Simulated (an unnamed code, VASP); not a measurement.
# HfS2: VASP beside the unnamed code, part 2 of 2

One calculation is typed for both programs; each brings its own data sets. How far apart do they land? Of the first pair: The cell is taken from a series of runs on this material, whose earlier steps may have relaxed, scaled, displaced or heated it; both programs get it as it stands.

VASP 6.6.1 and the unnamed code.

So far: The structure; VASP: relaxation of cell and atoms, LDA; the unnamed code: relaxation of cell and atoms, LDA; Comparison.

## 5. The unnamed code: relaxation, LDA

Level of this step: the unnamed code beside VASP: Kohn-Sham DFT, plane waves, LDA (unnamed code).

The two programs are compared at the cell with which this relaxation starts, whose forces are those of its first step.

The structure compared here is the start of the unnamed-code relaxation; VASP solves that cell, so the two are compared at the walk's first step.

Input file input.yaml:

```yaml
crystal:
  lattice:
    - [3.5387371541, 0.0, 0.0]
    - [-1.7693685771, 3.0646362728, 0.0]
    - [0.0, 0.0, 5.6514963398]
  atoms:
    - { symbol: Hf, position: [0.0, 0.0, 0.0] }
    - { symbol: S, position: [0.6666666667, 0.3333333333, 0.7454773971] }
    - { symbol: S, position: [0.3333333333, 0.6666666667, 0.2545226029] }
kpoints:
  mp_grid: { grid: [9, 9, 6] }
hamiltonian:
  xc: lda
scf:
  occupations: { method: fixed }
output:
  forces: true
  stress: true
  eigenvalues: true
relax:
  adjacent_minimum: "off"
  f_tol: 0.001
  max_steps: 60
  cell: { stress_tol: 0.01, fix: [volume] }
```

Started as:

```
> dft run input.yaml --threads 8 --pin off --max-ram 14336MiB --backend cpu --events-out ev --progress --plain --runs-dir out
```

Numbers of over 12 decimals in the logs are rounded to 6 here.

What it wrote:

```text
[...]
Crystal: 3 atoms, lattice volume = 61.290 Å³
Basis set: ecut = 420 eV, 1177 PW (Γ)
Bands: 23, of which v1, the nominal top of the filled ones, is band 19 counted from 1 (18 counted from 0)
Symmetry: 12 space group operations
[...]
k-points: 62 of 486
[...]
--- Relaxed structure (5 steps of the walk, 5 accepted, 1 SCFs on fresh bases) ---
[...]
cell:  # Å, volume = 61.2902 Å³
    - [3.547687, 2.8940496644450597e-11, 0]
    - [-1.773844, 3.072387, 0]
    - [0, 0, 5.623017]
  atoms:
    - { symbol: Hf, position: [0, 0, 1.0231647052245933e-19] }
    - { symbol: S, position: [0.666667, 0.333333, 0.742494] }
    - { symbol: S, position: [0.333333, 0.666667, 0.257506] }
[key lines of the parts left out:]
SCF converged after 6 iterations
Free energy (F): -17220.680555 eV
Fermi energy:    10.454568 eV
P = ⅓ Tr σ = 0.5481 GPa (5.481 kbar)
```

Elapsed: 1.8 s, on 8 threads of AMD EPYC 9R45 (Zen 5), shared host; peak memory 0.53 GiB.

## 6. VASP: single point, LDA, start cell, pair 2

The same cell, functional (in two slightly different forms) and mesh now go to VASP, with its own data sets.

Input file INCAR:

```
SYSTEM = HfS2
PREC = Accurate
ENCUT = 400
EDIFF = 1E-06
NELM = 120
ISMEAR = 0
SIGMA = 0.01
LREAL = .FALSE.
ALGO = Normal
GGA = PW92
NBANDS = 17
LASPH = .TRUE.
LORBIT = 11
LWAVE = .FALSE.
LCHARG = .FALSE.
ISIF = 2
GGA_COMPAT = .FALSE.
EFERMI = MIDGAP
KPAR = 2
```

Input file POSCAR:

```
HfS2
1.0
    3.5387370000      0.0000000000      0.0000000000
   -1.7693690000      3.0646360000      0.0000000000
    0.0000000000      0.0000000000      5.6514960000
Hf S
1 2
Direct
    0.0000000000      0.0000000000      0.0000000000
    0.6666666667      0.3333333333      0.7454773922
    0.3333333333      0.6666666667      0.2545226078
```

Input file KPOINTS:

```
Automatic mesh
0
Gamma
9 9 6
0 0 0
```

PAW data sets: Hf_pv and S (LDA family, release 64).

Started as:

```
> mpirun -np 2 vasp_std
```

What it wrote:

```text
[banner, memory and clock lines left out]
running    2 mpi-ranks, on    1 nodes
[...]
[... a notice as in an earlier step ...]

 LDA part: xc-table for (Slater(with rela. corr.)+PW92), standard interpolation
 POSCAR, INCAR and KPOINTS ok, starting setup
[...]
entering main loop
       N       E                     dE             d eps       ncg     rms          rms(c)
DAV:   1     0.749927120029E+02    0.74993E+02   -0.95581E+03  2124   0.942E+02
DAV:   2    -0.224737974911E+02   -0.97467E+02   -0.95352E+02  2831   0.218E+02
DAV:   3    -0.264621881457E+02   -0.39884E+01   -0.39771E+01  2728   0.401E+01
DAV:   4    -0.265063478631E+02   -0.44160E-01   -0.44140E-01  2961   0.494E+00
[...]
DAV:  12    -0.248666341854E+02    0.45508E-04   -0.15533E-04  2474   0.715E-02    0.328E-02
DAV:  13    -0.248666350084E+02   -0.82301E-06   -0.11442E-05  2757   0.208E-02    0.381E-03
DAV:  14    -0.248666350105E+02   -0.20902E-08   -0.18129E-07  1338   0.312E-03
   1 F= -.24866635E+02 E0= -.24866635E+02  d E =0.000000E+00
```

OUTCAR, selected parts (step 6):

```text
  Total        0.5530849      0.5530848      0.4799771     -0.0000001      0.0000000      0.0000000
  in kB       14.4581181     14.4581168     12.5470178     -0.0000024      0.0000000      0.0000000
  external PRESSURE =      13.8210842 kB  Pullay stress =       0.0000000 kB

 POSITION                                       TOTAL-FORCE (eV/Angst)
 -----------------------------------------------------------------------------------
      0.00000      0.00000      0.00000        -0.000000      0.000000      0.000000
      1.76937      1.02155      4.21306         0.000000     -0.000000     -0.149095
     -0.00000      2.04309      1.43843        -0.000000      0.000000      0.149095
 -----------------------------------------------------------------------------------
    total drift:                               -0.000000      0.000000      0.000000

  FREE ENERGIE OF THE ION-ELECTRON SYSTEM (eV)
  ---------------------------------------------------
  free  energy   TOTEN  =       -24.8666350105 eV

  energy  without entropy=      -24.8666350105  energy(sigma->0) =      -24.86663501

[... 1 part as in an earlier step ...]

[... 2 further parts left out ...]
[key lines of the parts left out:]
E-fermi :   4.5052
```

The run ends at a pressure of 1.38 GPa, with forces up to 0.15 eV/Å.

## 7. Comparison

What differs besides the data sets and the points named for the pairs above, as far as they apply: fixed occupations in the unnamed code, narrow Gaussian smearing in VASP; the data sets hold 38 valence electrons in the unnamed code (on its default PAW (the set named soft_2) files) and 22 in VASP; the cutoff is 420 eV in the unnamed code and 400 eV in VASP. Total energies have different zeros and are not compared.

Forces (eV/Å; atoms numbered as in POSCAR):

```csv
atom,"unnamed code x, y, z","VASP x, y, z"
Hf1,"0.000, 0.000, 0.000","0.000, 0.000, 0.000"
S2,"0.000, 0.000, -0.194","0.000, 0.000, -0.149"
S3,"0.000, 0.000, 0.194","0.000, 0.000, 0.149"
```

The forces differ by 21 meV/Å r.m.s., which is 30.3 % of the r.m.s. force of 0.070 eV/Å (both taken over all components).

## 8. Further runs

Further runs change the set-up of one program: the unnamed code's method, potentials or start, or VASP's data sets, cutoff or form of LDA. The table gives that difference for each run.

```
                                                       run  r.m.s. force difference (meV/Å)
                                                  as above                               21
VASP with the data sets Hf_sv and S and a cutoff of 520 eV                               13
```

## 9. The unnamed code: relaxation, LDA

This run makes the geometry at which the two programs are then compared.

The structure compared here is the end of the unnamed-code relaxation.

This is the run of step 5 again, met here at its other cell.

## 10. VASP: single point, LDA, cell relaxed in part, pair 3

The same cell, functional (in two slightly different forms) and mesh now go to VASP, with its own data sets.

INCAR, as its differences from that of step 6:

```diff
@@ -2,3 +2,3 @@
 PREC = Accurate
-ENCUT = 400
+ENCUT = 500
 EDIFF = 1E-06
```

Input file POSCAR:

```
HfS2
1.0
    3.5476872098      0.0000000000      0.0000000000
   -1.7738436049      3.0723872484      0.0000000000
    0.0000000000      0.0000000000      5.6230172765
Hf S
1 2
Direct
    0.0000000000      0.0000000000      0.0000000000
    0.6666666667      0.3333333333      0.7424943677
    0.3333333333      0.6666666667      0.2575056323
```

KPOINTS is that of step 6.

Started as:

```
> mpirun -np 2 vasp_std
```

What it wrote:

```text
[... set-up lines as in an earlier step ...]
 entering main loop
       N       E                     dE             d eps       ncg     rms          rms(c)
DAV:   1     0.861062226717E+02    0.86106E+02   -0.11009E+04  2108   0.113E+03
DAV:   2    -0.218159436659E+02   -0.10792E+03   -0.10487E+03  2825   0.238E+02
DAV:   3    -0.264773251516E+02   -0.46614E+01   -0.46493E+01  2804   0.437E+01
DAV:   4    -0.265277622160E+02   -0.50437E-01   -0.50418E-01  2887   0.530E+00
[...]
DAV:  12    -0.248697771827E+02    0.45391E-04   -0.15486E-04  2501   0.713E-02    0.318E-02
DAV:  13    -0.248697780084E+02   -0.82570E-06   -0.11351E-05  2777   0.209E-02    0.424E-03
DAV:  14    -0.248697780179E+02   -0.95581E-08   -0.21370E-07  1380   0.342E-03
   1 F= -.24869778E+02 E0= -.24869778E+02  d E =0.000000E+00
```

Hardware: 2 MPI ranks of Intel Xeon Platinum 8259CL at 2.50GHz (Skylake/Cascade Lake), shared host.

Parts of OUTCAR (step 10):

```text
  Total        0.0732271      0.0732271      0.0671899      0.0000000      0.0000000      0.0000000
  in kB        1.9142192      1.9142192      1.7564017      0.0000000      0.0000000      0.0000000
  external PRESSURE =       1.8616134 kB  Pullay stress =       0.0000000 kB

 POSITION                                       TOTAL-FORCE (eV/Angst)
 -----------------------------------------------------------------------------------
      0.00000      0.00000      0.00000        -0.000000      0.000000      0.000000
      1.77384      1.02413      4.17506         0.000000      0.000000      0.047838
     -0.00000      2.04826      1.44796         0.000000      0.000000     -0.047838
 -----------------------------------------------------------------------------------
    total drift:                                0.000000     -0.000000     -0.000000

  FREE ENERGIE OF THE ION-ELECTRON SYSTEM (eV)
  ---------------------------------------------------
  free  energy   TOTEN  =       -24.8697780179 eV

  energy  without entropy=      -24.8697780179  energy(sigma->0) =      -24.86977802

[... 1 part as in an earlier step ...]

[... 2 further parts left out ...]
[key lines of the parts left out:]
E-fermi :   4.5481
```

The run ends at a pressure of 0.19 GPa, with forces up to 0.048 eV/Å.

## 11. Side by side

What differs besides the data sets and the points named for the pairs above, as far as they apply: the data sets hold 38 valence electrons in the unnamed code (on its default PAW (the set named soft_2) files) and 22 in VASP; the unnamed code's pressure holds a Pulay correction, VASP's none. Total energies have different zeros and are not compared.

Both answers:

```csv
quantity,unnamed code,VASP,difference
pressure (GPa),0.55,0.19,+0.36
gap on the k mesh (eV),0.529,0.559,-0.030
```

Forces (eV/Å; atoms numbered as in POSCAR):

```
atom      unnamed x, y, z          VASP x, y, z
 Hf1  0.000, 0.000, 0.000   0.000, 0.000, 0.000
  S2  0.000, 0.000, 0.000   0.000, 0.000, 0.048
  S3  0.000, 0.000, 0.000  0.000, 0.000, -0.048
```

The forces differ by 23 meV/Å r.m.s., where the r.m.s. force is 0.000 eV/Å in the unnamed code and 0.023 eV/Å in VASP: the atoms lie near their places of rest in the unnamed code, so a percentage would say little (all taken over all components). A gap on the mesh is an upper bound, since the band edges may lie between its points; neither run holds spin-orbit coupling, which can move the band edges of a compound of Hf.

## 12. What came out

| Item | Value |
| --- | --- |
| difference in volume (relaxation of cell and atoms, LDA) | 0.28 % |
| r.m.s. force difference (single point, LDA, start cell, pair 2) | 21 meV/Å |
| r.m.s. force difference (single point, LDA, cell relaxed in part, pair 3) | 23 meV/Å |

**Reading.** The r.m.s. force difference is 23 meV/Å (single point, LDA, cell relaxed in part, pair 3), beyond the 12 meV/Å picked in this series as the mark of a large difference. The data sets hold unlike numbers of valence electrons (38 in the unnamed code and 22 in VASP), so part of the differences may come from the potentials. Single point, LDA, start cell, pair 2, VASP with the data sets Hf_sv and S and a cutoff of 520 eV: r.m.s. force difference goes from 21 to 13 meV/Å. What causes the difference of the single point, LDA, cell relaxed in part, pair 3 pair stays open here. How closely two codes agree says nothing of how well the functional describes the real material.

[Lines on the potential files, build, host, timing and source positions are cut from VASP's logs without a mark.]

[Logs are printed without paths, hosts, clocks, repeated set-up lines and the standing remarks that a program may print on its own settings, such as how far it seeks lower states.]

[Hosts, paths, dates, database ids (printed as entryN), source tags and the programs' standing remarks are cut or masked in the printed files.]

[VASP runs that did not converge can be left out without a line of their own.]
